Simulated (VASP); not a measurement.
# RhN2 (Pnnm) in VASP: further runs, part 2 of 2

VASP 6.6.1. The steps go on from the part before.

## (3) Single point, r2SCAN

This run uses another cell than the first one, of 10.07 Å³/atom.

Contents of POSCAR:

```
RhN2
1.0
    4.1677081962      0.0000000000      0.0000000000
    0.0000000000      5.0141397807      0.0000000000
    0.0000000000      0.0000000000      2.8901231335
Rh N
2 4
Direct
    0.5000000000      0.5000000000      0.5000000000
    0.0000000000      0.0000000000      0.0000000000
    0.3785100000      0.9149400000      0.5000000000
    0.6214900000      0.0850600000      0.5000000000
    0.1214900000      0.4149400000      0.0000000000
    0.8785100000      0.5850600000      0.0000000000
```

Contents of INCAR.step1:

```
SYSTEM = RhN2
PREC = Accurate
ENCUT = 520
ISMEAR = -1
SIGMA = 0.1
LREAL = .False.
LASPH = .True.
NELM = 100
NBANDS = 34
GGA = PE
ALGO = Normal
EDIFF = 1E-4
LWAVE = .True.
LCHARG = .False.
```

Contents of INCAR.step2:

```
SYSTEM = RhN2
PREC = Accurate
ENCUT = 520
EDIFF = 1E-6
ISMEAR = -1
SIGMA = 0.1
LREAL = .False.
LASPH = .True.
NELM = 100
ALGO = Normal
ISIF = 2
LWAVE = .False.
LCHARG = .False.
METAGGA = R2SCAN
LMIXTAU = .True.
NBANDS = 34
ISTART = 1
```

Contents of KPOINTS:

```
Automatic mesh
0
Gamma
  6 5 8
  0 0 0
```

Potentials or basis: VASP PAW PBE potentials, release 64 (Rh_pv, N).

The run is started by

```bash
cat potpaw_PBE.64/Rh_pv/POTCAR potpaw_PBE.64/N/POTCAR > POTCAR
cp INCAR.step1 INCAR
mpirun -np 1 vasp_std > vasp.out
cp INCAR.step2 INCAR
mpirun -np 1 vasp_std > vasp.out
```

OUTCAR:

```text
SYSTEM = RhN2
   PREC = Accurate
   ENCUT = 520
   EDIFF = 1E-6
   ISMEAR = -1
   LREAL = .False.
   LASPH = .True.
   NELM = 100
   ISIF = 2
   METAGGA = R2SCAN
   ISTART = 1

 ion  position               nearest neighbor table
   1  0.500  0.500  0.500-   3 2.14   4 2.14   5 2.18   6 2.18   5 2.18   6 2.18
   2  0.000  0.000  0.000-   5 2.14   6 2.14   3 2.18   4 2.18   3 2.18   4 2.18
   3  0.379  0.915  0.500-   4 1.32   1 2.14   2 2.18   2 2.18
   4  0.621  0.085  0.500-   3 1.32   1 2.14   2 2.18   2 2.18
   5  0.121  0.415  0.000-   6 1.32   2 2.14   1 2.18   1 2.18
   6  0.879  0.585  0.000-   5 1.32   2 2.14   1 2.18   1 2.18

  LATTYP: Found a simple orthorhombic cell.
 ALAT       =     2.8901231335
 B/A-ratio  =     1.4420521215
 C/A-ratio  =     1.7349225445

  Lattice vectors:

 A1 = (   0.0000000000,   0.0000000000,   2.8901231335)
 A2 = (   4.1677081962,   0.0000000000,   0.0000000000)
 A3 = (   0.0000000000,   5.0141397807,   0.0000000000)

Analysis of symmetry for initial positions (statically):
=====================================================================
 Subroutine PRICEL returns:
[... 185 lines left out ...]
 fundamental gap:      0.0313264450
 Fermi energy:         7.9072269377

 k-point     1 :       0.0000    0.0000    0.0000
  band No.  band energies     occupation
      1     -40.3508      2.00000
      2     -40.3460      2.00000
      3     -40.2963      2.00000
      4     -40.2885      2.00000
      5     -40.1888      2.00000
      6     -40.1714      2.00000
[... 877 lines left out ...]
     33      17.2680      0.00000
     34      17.2680      0.00000

 [... further k-points ...]

------------------------ aborting loop because EDIFF is reached ----------------------------------------

  FORCE on cell =-STRESS in cart. coord.  units (eV):
  Direction    XX          YY          ZZ          XY          YZ          ZX
  --------------------------------------------------------------------------------------
  -------------------------------------------------------------------------------------
  Total       -9.9575866     -8.7479114     -5.2167457     -0.0000000      0.0000000      0.0000000
  in kB     -264.1524164   -232.0624487   -138.3885510     -0.0000000      0.0000000      0.0000000
  external PRESSURE =    -211.5344720 kB  Pullay stress =       0.0000000 kB

 VOLUME and BASIS-vectors are now :
 -----------------------------------------------------------------------------
  energy-cutoff  :      520.00
  volume of cell :       60.40
      direct lattice vectors                 reciprocal lattice vectors
     4.167708196  0.000000000  0.000000000     0.239940023  0.000000000  0.000000000
     0.000000000  5.014139781  0.000000000     0.000000000  0.199436004  0.000000000
     0.000000000  0.000000000  2.890123133     0.000000000  0.000000000  0.346006019

 POSITION                                       TOTAL-FORCE (eV/Angst)
 -----------------------------------------------------------------------------------
      2.08385      2.50707      1.44506         0.000000      0.000000      0.000000
      0.00000      0.00000      0.00000         0.000000      0.000000      0.000000
      1.57752      4.58764      1.44506         0.740425      0.692999      0.000000
      2.59019      0.42650      1.44506        -0.740425     -0.692999      0.000000
      0.50633      2.08057      0.00000        -0.740425      0.692999      0.000000
      3.66137      2.93357      0.00000         0.740425     -0.692999      0.000000
 -----------------------------------------------------------------------------------
    total drift:                               -0.000000     -0.000000     -0.000000

  FREE ENERGIE OF THE ION-ELECTRON SYSTEM (eV)
  ---------------------------------------------------
  free  energy   TOTEN  =       -83.1896049217 eV

  energy  without entropy=      -83.0864216900  energy(sigma->0) =      -83.13801331
```

OSZICAR.step1:

```text
N       E                     dE             d eps       ncg     rms          rms(c)
DAV:   1     0.514176291607E+03    0.51418E+03   -0.29212E+04  4176   0.156E+03
DAV:   2    -0.237127213290E+02   -0.53789E+03   -0.51470E+03  4628   0.466E+02
DAV:   3    -0.506005570260E+02   -0.26888E+02   -0.26210E+02  4874   0.108E+02
DAV:   4    -0.509805168319E+02   -0.37996E+00   -0.37893E+00  4672   0.134E+01
DAV:   5    -0.509866804313E+02   -0.61636E-02   -0.61582E-02  4894   0.160E+00    0.253E+01
DAV:   6    -0.516941472233E+02   -0.70747E+00   -0.35168E+01  4866   0.527E+01    0.258E+01
DAV:   7    -0.456217797670E+02    0.60724E+01   -0.12979E+01  4638   0.361E+01    0.723E+00
DAV:   8    -0.457309042473E+02   -0.10912E+00   -0.19624E+00  4714   0.747E+00    0.371E+00
DAV:   9    -0.456994091358E+02    0.31495E-01   -0.10922E-01  4570   0.288E+00    0.418E-01
DAV:  10    -0.456991272438E+02    0.28189E-03   -0.20178E-02  4602   0.102E+00    0.324E-01
DAV:  11    -0.456986985840E+02    0.42866E-03   -0.16159E-03  4880   0.349E-01    0.606E-02
DAV:  12    -0.456987112869E+02   -0.12703E-04   -0.20114E-04  3084   0.104E-01
   1 F= -.45698711E+02 E0= -.45645240E+02  d E =-.106942E+00
```

Run time: 7.1 min. Hardware: 1 thread of Intel Xeon 8259CL, shared host; peak memory 0.24 GiB.

Results:

```
Free energy            : -83.1896 eV
Pressure               : -21.2 GPa
Largest force          : 1.014 eV/Å
Band gap on the k mesh : zero (bands 25 and 26 overlap by 2.14 eV)
```

Forces on the atoms (eV/Å):
```
Rh   0.000  0.000  0.000
Rh   0.000  0.000  0.000
N    0.740  0.693  0.000
N   -0.740 -0.693  0.000
N   -0.740  0.693  0.000
N    0.740 -0.693  0.000
```

Levels at points of the mesh, in eV from the Fermi level:
```
           k point  band 23  band 24  band 25  band 26  band 27  band 28
(0.00, 0.00, 0.00)    -1.75    -1.71    -1.53    -1.33     2.37     4.47
(0.50, 0.00, 0.00)    -1.53    -1.53     0.58     0.58     1.99     1.99
(0.00, 0.00, 0.50)    -0.22    -0.22     0.26     0.26     1.46     1.46
(0.50, 0.00, 0.50)    -1.74    -1.74     0.48     0.48     2.74     2.74
```

Caveat: the stress differs along the axes, from -26 to -14 GPa; the PAW data sets were made with another functional, which shifts forces and pressure a little.

The gap in the log of VASP goes by the Fermi energy; the results here count the filled bands.